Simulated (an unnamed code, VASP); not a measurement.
**Cross-check of HfS2 between VASP and the unnamed code**

Aim: how closely do two programs agree when they are given the same cell, functional and k mesh? The cell is taken from a series of runs on this material, whose earlier steps may have relaxed, scaled, displaced or heated it; both programs get it as it stands.

Program: the unnamed code. Level of theory: plane waves, with VASP 6.6.1 beside it; PBEsol with D3(BJ). Results are calculated unless marked as measured.

### Step 1. Starting point

It takes space group P-3m1 (No. 164, trigonal). Conventional cell: a = 3.573 Å, b = 3.573 Å, c = 5.718 Å, α = 90.00°, β = 90.00°, γ = 120.00°. Nearest to S lie 3 Hf at 2.52 Å. Nearest to Hf lie 6 S at 2.52 Å. Farther neighbours and most contacts between anions are not listed.

As a file:

```xyz
3
Lattice="3.5729 0.0000 0.0000 -1.7864 3.0942 0.0000 0.0000 0.0000 5.7180" Properties=species:S:1:pos:R:3 pbc="T T T"
S     1.7864    1.0314    4.2629
S     0.0000    2.0628    1.4550
Hf    0.0000    0.0000    0.0000
```

### Step 2. VASP: zone-centre phonons, PBEsol with D3(BJ)

Second derivatives magnify differences that forces hide, and they need a tight electronic threshold.

Lines of VASP's logs that name or quote its potential files are left out.

INCAR

```
SYSTEM = HfS2
PREC = Accurate
ENCUT = 500
EDIFF = 1E-08
NELM = 120
ISMEAR = 0
SIGMA = 0.01
LREAL = .FALSE.
ALGO = Normal
GGA = PS
IVDW = 12
NBANDS = 17
LASPH = .TRUE.
LORBIT = 11
LWAVE = .FALSE.
LCHARG = .FALSE.
ISIF = 2
IBRION = 6
NFREE = 2
POTIM = 0.015
NSW = 1
GGA_COMPAT = .FALSE.
EFERMI = MIDGAP
KPAR = 2
```

POSCAR

```
HfS2
1.0
    3.5728520069      0.0000000000      0.0000000000
   -1.7864260034      3.0941806019      0.0000000000
    0.0000000000      0.0000000000      5.7179741593
S Hf
2 1
Direct
    0.6666666667      0.3333333333      0.7455348275
    0.3333333333      0.6666666667      0.2544651725
    0.0000000000      0.0000000000      0.0000000000
```

KPOINTS

```
Automatic mesh
0
Gamma
15 15 8
0 0 0
```

The projector-augmented-wave data sets are S and Hf_pv (PBE family, release 64).

The run is started by

```
$ mpirun -np 2 vasp_std
```

Numbers of over 12 decimals in the logs are rounded to 6 here.

The program printed:

```text
[banner, memory and clock lines left out]
running    2 mpi-ranks, on    1 nodes
 distrk:  each k-point on    1 cores,    2 groups
 distr:  one band on    1 cores,    1 groups

 POSCAR found type information on POSCAR S Hf
 POSCAR found :  2 types and       3 ions
|                                                                             |
|               ----> ADVICE to this user running VASP <----                  |
|                                                                             |
|     You enforced a specific xc type in the INCAR file but a different       |
|     [... a line on the potential file left out ...]
|     I HOPE YOU KNOW WHAT YOU ARE DOING!                                     |
|                                                                             |

 LDA part: xc-table for (Slater+PW92), standard interpolation
 POSCAR, INCAR and KPOINTS ok, starting setup
 FFT: planning ... GRIDC
 FFT: planning ... GRID_SOFT
 FFT: planning ... GRID
 WAVECAR not read
 entering main loop
       N       E                     dE             d eps       ncg     rms          rms(c)
DAV:   1     0.876016617814E+02    0.87602E+02   -0.10795E+04  6544   0.112E+03
DAV:   2    -0.206570805948E+02   -0.10826E+03   -0.10539E+03  8616   0.239E+02
DAV:   3    -0.255805671501E+02   -0.49235E+01   -0.49094E+01  8860   0.448E+01
DAV:   4    -0.256366179602E+02   -0.56051E-01   -0.56025E-01  9028   0.551E+00
DAV:   5    -0.256376900343E+02   -0.10721E-02   -0.10719E-02  9159   0.711E-01    0.530E+01
DAV:   6    -0.241749931489E+02    0.14627E+01   -0.40324E+00  7678   0.977E+00    0.382E+01
DAV:   7    -0.241176350882E+02    0.57358E-01   -0.15921E+00  8820   0.735E+00    0.313E+00
DAV:   8    -0.240599329431E+02    0.57702E-01   -0.24743E-01  7922   0.295E+00    0.194E+00
DAV:   9    -0.240565325850E+02    0.34004E-02   -0.30767E-02  8652   0.103E+00    0.645E-01
DAV:  10    -0.240566468305E+02   -0.11425E-03   -0.27481E-03  8321   0.289E-01    0.311E-01
DAV:  11    -0.240566898576E+02   -0.43027E-04   -0.23086E-04  8714   0.961E-02    0.294E-01
DAV:  12    -0.240566634606E+02    0.26397E-04   -0.90608E-05  7694   0.527E-02    0.264E-02
DAV:  13    -0.240566646081E+02   -0.11475E-05   -0.61232E-06  8900   0.153E-02    0.271E-03
DAV:  14    -0.240566646392E+02   -0.31085E-07   -0.22830E-07  8665   0.293E-03    0.292E-03
DAV:  15    -0.240566646384E+02    0.78762E-09   -0.48565E-08  8723   0.139E-03
   1 F= -.25026636E+02 E0= -.25026636E+02  d E =0.000000E+00
[... from here on, the cycles between the ionic steps are left out ...]
   2 F= -.25026074E+02 E0= -.25026074E+02  d E =0.000000E+00
   3 F= -.25026074E+02 E0= -.25026074E+02  d E =0.000000E+00
   4 F= -.25026250E+02 E0= -.25026250E+02  d E =0.000000E+00
   5 F= -.25024631E+02 E0= -.25024631E+02  d E =0.000000E+00
   6 F= -.25026171E+02 E0= -.25026171E+02  d E =0.000000E+00
   7 F= -.25026171E+02 E0= -.25026171E+02  d E =0.000000E+00
   8 F= -.25024778E+02 E0= -.25024778E+02  d E =0.000000E+00
 Finite differences progress:
  Degree of freedom:   4/  4
  Displacement:        1/  2
  Total:               7/  8
 bond charge predicted
       N       E                     dE             d eps       ncg     rms          rms(c)
DAV:   1    -0.240423496092E+02    0.12458E-01   -0.26335E+00  6534   0.125E+01    0.989E-01
DAV:   2    -0.240550508738E+02   -0.12701E-01   -0.14842E-01  7998   0.267E+00    0.423E-01
DAV:   3    -0.240549583808E+02    0.92493E-04   -0.21033E-03  8588   0.385E-01    0.239E-01
DAV:   4    -0.240548299250E+02    0.12846E-03   -0.35782E-04  9183   0.108E-01    0.127E-01
DAV:   5    -0.240548072468E+02    0.22678E-04   -0.85447E-05  8271   0.660E-02    0.600E-02
DAV:   6    -0.240548075967E+02   -0.34990E-06   -0.81053E-06  8872   0.194E-02    0.334E-02
DAV:   7    -0.240548080425E+02   -0.44582E-06   -0.85114E-06  7056   0.146E-02    0.177E-02
DAV:   8    -0.240548076230E+02    0.41953E-06   -0.15920E-06  7152   0.695E-03    0.575E-03
DAV:   9    -0.240548076427E+02   -0.19701E-07   -0.23057E-07  8578   0.260E-03    0.290E-03
DAV:  10    -0.240548076436E+02   -0.87175E-09   -0.58475E-09  4230   0.555E-04
   9 F= -.25024778E+02 E0= -.25024778E+02  d E =0.000000E+00
 Finite differences progress:
  Degree of freedom:   4/  4
  Displacement:        2/  2
  Total:               8/  8
```

OUTCAR, selected parts (step 2):

```text
ion  position               nearest neighbor table
   1  0.667  0.333  0.746-   3 2.52   3 2.52   3 2.52
   2  0.333  0.667  0.254-   3 2.52   3 2.52   3 2.52
   3  0.000  0.000  0.000-   1 2.52   2 2.52   2 2.52   1 2.52   1 2.52   2 2.52

  LATTYP: Found a hexagonal cell.
 ALAT       =     3.5728520069
 C/A-ratio  =     1.6003949081

 Subroutine GETGRP returns: Found 12 space group operations
 (whereof 12 operations were pure point group operations)

The static configuration has the point symmetry D_3d.

 Found    192 irreducible k-points:

   k-points           NKPTS =    192   k-points in BZ     NKDIM =    192   number of bands    NBANDS=     17

   dimension x,y,z NGX =    28 NGY =   28 NGZ =   42
   dimension x,y,z NGXF=    56 NGYF=   56 NGZF=   84

   ENCUT  =  500.0 eV  36.75 Ry    6.06 a.u.   6.51  6.51 10.43*2*pi/ulx,y,z

   NELECT =      22.0000    total number of electrons

 k-points in reciprocal lattice and weights: Automatic mesh
   0.00000000  0.00000000  0.00000000       0.001
   0.06666667 -0.00000000  0.00000000       0.003
   0.13333333  0.00000000  0.00000000       0.003
   0.20000000 -0.00000000  0.00000000       0.003
   0.26666667  0.00000000  0.00000000       0.003
   0.33333333  0.00000000  0.00000000       0.003
   0.40000000 -0.00000000  0.00000000       0.003
   0.46666667  0.00000000  0.00000000       0.003
   0.06666667  0.06666667  0.00000000       0.003
[...]
0.33333333  0.26666667  0.50000000       0.007
   0.33333333  0.33333333  0.50000000       0.001

 Edisp (eV)   -0.96997

 average (electrostatic) potential at core
       1 -86.8439       2 -86.7748       3 -38.2595

 E-fermi :   4.2737

 k-point     1 :       0.0000    0.0000    0.0000
  band No.  band energies     occupation
    ...
      7       0.9630      2.00000
      8       0.9630      2.00000
      9       3.7588      2.00000
     10       3.7588      2.00000
     11       3.9139      2.00000
     12       5.7110      0.00000
     13       5.7110      0.00000
     14       6.2225      0.00000
     15       9.0920      0.00000
     16       9.0920      0.00000
    ...

 k-point     2 :       0.0667   -0.0000    0.0000
  band No.  band energies     occupation
    ...
      7       0.8925      2.00000
      8       0.9923      2.00000
      9       3.3681      2.00000
     10       3.6028      2.00000
     11       3.9104      2.00000
     12       5.7393      0.00000
     13       5.8890      0.00000
     14       6.3050      0.00000
     15       8.8174      0.00000
     16       9.0891      0.00000
    ...

 k-point     3 :       0.1333    0.0000    0.0000
  band No.  band energies     occupation
    ...
      7       0.7277      2.00000
      8       1.0714      2.00000
      9       2.5250      2.00000
     10       3.2685      2.00000
     11       3.8242      2.00000
     12       5.6340      0.00000
     13       6.2782      0.00000
     14       6.5557      0.00000
     15       8.7565      0.00000
     16       9.1238      0.00000
    ...

 Edisp (eV)   -0.96997

  Total      -0.75318    -0.75318    -0.72538    -0.00000     0.00000     0.00000
  in kB     -19.08991   -19.08991   -18.38548    -0.00000     0.00000     0.00000
  external pressure =      -18.86 kB  Pullay stress =        0.00 kB

  energy-cutoff  :      500.00
  volume of cell :       63.21
      direct lattice vectors                 reciprocal lattice vectors
     3.572852007  0.000000000  0.000000000     0.279888447  0.161593670  0.000000000
    -1.786426003  3.094180602  0.000000000     0.000000000  0.323187341  0.000000000
     0.000000000  0.000000000  5.717974159     0.000000000  0.000000000  0.174887114

 POSITION                                       TOTAL-FORCE (eV/Angst)
 -----------------------------------------------------------------------------------
      1.78643      1.03139      4.26295        -0.000000      0.000000     -0.070613
     -0.00000      2.06279      1.45503        -0.000000     -0.000000     -0.176991
      0.00000      0.00000     -0.01500         0.000000     -0.000000      0.247604
 -----------------------------------------------------------------------------------
    total drift:                                0.000002      0.000000      0.000300

  FREE ENERGIE OF THE ION-ELECTRON SYSTEM (eV)
  ---------------------------------------------------
  free  energy   TOTEN  =       -25.0247782887 eV

  energy  without entropy=      -25.0247782887  energy(sigma->0) =      -25.02477829

 Eigenvectors and eigenvalues of the dynamical matrix
 ----------------------------------------------------

   1 f  =    9.952512 THz    62.533478 2PiTHz  331.980072 cm-1    41.160264 meV
             X         Y         Z           dx          dy          dz
      1.786426  1.031394  4.262949    -0.000000    0.000000   -0.707107
     -0.000000  2.062787  1.455025     0.000000    0.000000    0.707107
      0.000000  0.000000  0.000000     0.000000   -0.000000    0.000000

   2 f  =    9.244003 THz    58.081783 2PiTHz  308.346746 cm-1    38.230107 meV
             X         Y         Z           dx          dy          dz
      1.786426  1.031394  4.262949     0.000000   -0.000000   -0.606434
     -0.000000  2.062787  1.455025     0.000000   -0.000000   -0.606434
      0.000000  0.000000  0.000000    -0.000000    0.000000    0.514272

   3 f  =    7.780134 THz    48.884026 2PiTHz  259.517348 cm-1    32.176036 meV
             X         Y         Z           dx          dy          dz
      1.786426  1.031394  4.262949    -0.632686   -0.315767   -0.000000
     -0.000000  2.062787  1.455025     0.632686    0.315767    0.000000
      0.000000  0.000000  0.000000    -0.000000    0.000000    0.000000

   4 f  =    7.780134 THz    48.884026 2PiTHz  259.517348 cm-1    32.176036 meV
             X         Y         Z           dx          dy          dz
      1.786426  1.031394  4.262949     0.315767   -0.632686   -0.000000
     -0.000000  2.062787  1.455025    -0.315767    0.632686    0.000000
      0.000000  0.000000  0.000000    -0.000000   -0.000000   -0.000000

   5 f  =    4.618222 THz    29.017145 2PiTHz  154.047305 cm-1    19.099423 meV
             X         Y         Z           dx          dy          dz
      1.786426  1.031394  4.262949     0.542336    0.270680    0.000000
     -0.000000  2.062787  1.455025     0.542336    0.270680    0.000000
      0.000000  0.000000  0.000000    -0.460782   -0.229976    0.000000

   6 f  =    4.618222 THz    29.017145 2PiTHz  154.047305 cm-1    19.099423 meV
             X         Y         Z           dx          dy          dz
      1.786426  1.031394  4.262949     0.270680   -0.542336   -0.000000
     -0.000000  2.062787  1.455025     0.270680   -0.542336   -0.000000
      0.000000  0.000000  0.000000    -0.229976    0.460782   -0.000000

   7 f/i=    0.001537 THz     0.009659 2PiTHz    0.051278 cm-1     0.006358 meV
             X         Y         Z           dx          dy          dz
      1.786426  1.031394  4.262949    -0.000000   -0.000000    0.363645
     -0.000000  2.062787  1.455025    -0.000000   -0.000000    0.363645
      0.000000  0.000000  0.000000    -0.000000   -0.000000    0.857627

   8 f/i=    0.004608 THz     0.028954 2PiTHz    0.153714 cm-1     0.019058 meV
             X         Y         Z           dx          dy          dz
      1.786426  1.031394  4.262949    -0.023657    0.363380    0.000000
     -0.000000  2.062787  1.455025    -0.023657    0.363380    0.000000
      0.000000  0.000000  0.000000    -0.055688    0.855388    0.000000

   9 f/i=    0.004608 THz     0.028954 2PiTHz    0.153714 cm-1     0.019058 meV
             X         Y         Z           dx          dy          dz
      1.786426  1.031394  4.262949    -0.363380   -0.023657   -0.000000
     -0.000000  2.062787  1.455025    -0.363380   -0.023657   -0.000000
      0.000000  0.000000  0.000000    -0.855388   -0.055688   -0.000000

 ELASTIC MODULI CONTR FROM IONIC RELAXATION (kBar)
 Direction    XX          YY          ZZ          XY          YZ          ZX
 --------------------------------------------------------------------------------
 XX        -511.1693   -321.7764   -673.6506     -0.0000    271.7891      0.0000
 YY        -321.7764   -511.1693   -673.6506     -0.0000   -271.7891     -0.0000
 ZZ        -673.6506   -673.6506  -1089.6391     -0.0000      0.0000      0.0000
 XY          -0.0000     -0.0000     -0.0000    -94.6964     -0.0000    271.7890
 YZ         271.7891   -271.7891      0.0000     -0.0000   -780.0641     -0.0000
 ZX           0.0000     -0.0000      0.0000    271.7890     -0.0000   -780.0636
 --------------------------------------------------------------------------------

 total charge
# of ion       s       p       d       tot
------------------------------------------
    1        1.338   2.409   0.000   3.747
    2        1.338   2.409   0.000   3.747
    3        0.317   6.558   1.499   8.374
--------------------------------------------------
tot          2.993  11.376   1.499  15.868

[... 3 further parts left out ...]
```

CONTCAR:

```
HfS2
   1.00000000000000
     3.5728520068999998    0.0000000000000000    0.0000000000000000
    -1.7864260033999999    3.0941806019000002    0.0000000000000000
     0.0000000000000000    0.0000000000000000    5.7179741592999997
  S               Hf
     2     1
Direct
     0.6666666667000030    0.3333333332999970    0.7455348275000020
     0.3333333332999970    0.6666666667000030    0.2544651724999980
     0.0000000000000000    0.0000000000000000   -0.0026233067135505
```

Levels, forces or a CONTCAR printed for this step are those of its last displaced cell, not of the structure at rest.

[end of part 1 of 2]

[Lines on the potential files, build, host, timing and source positions are cut from VASP's logs without a mark.]

[Logs are printed without paths, hosts, clocks, repeated set-up lines and the standing remarks that a program may print on its own settings, such as how far it seeks lower states.]

[Hosts, paths, dates, database ids (printed as entryN), source tags and the programs' standing remarks are cut or masked in the printed files.]

[VASP runs that did not converge can be left out without a line of their own.]
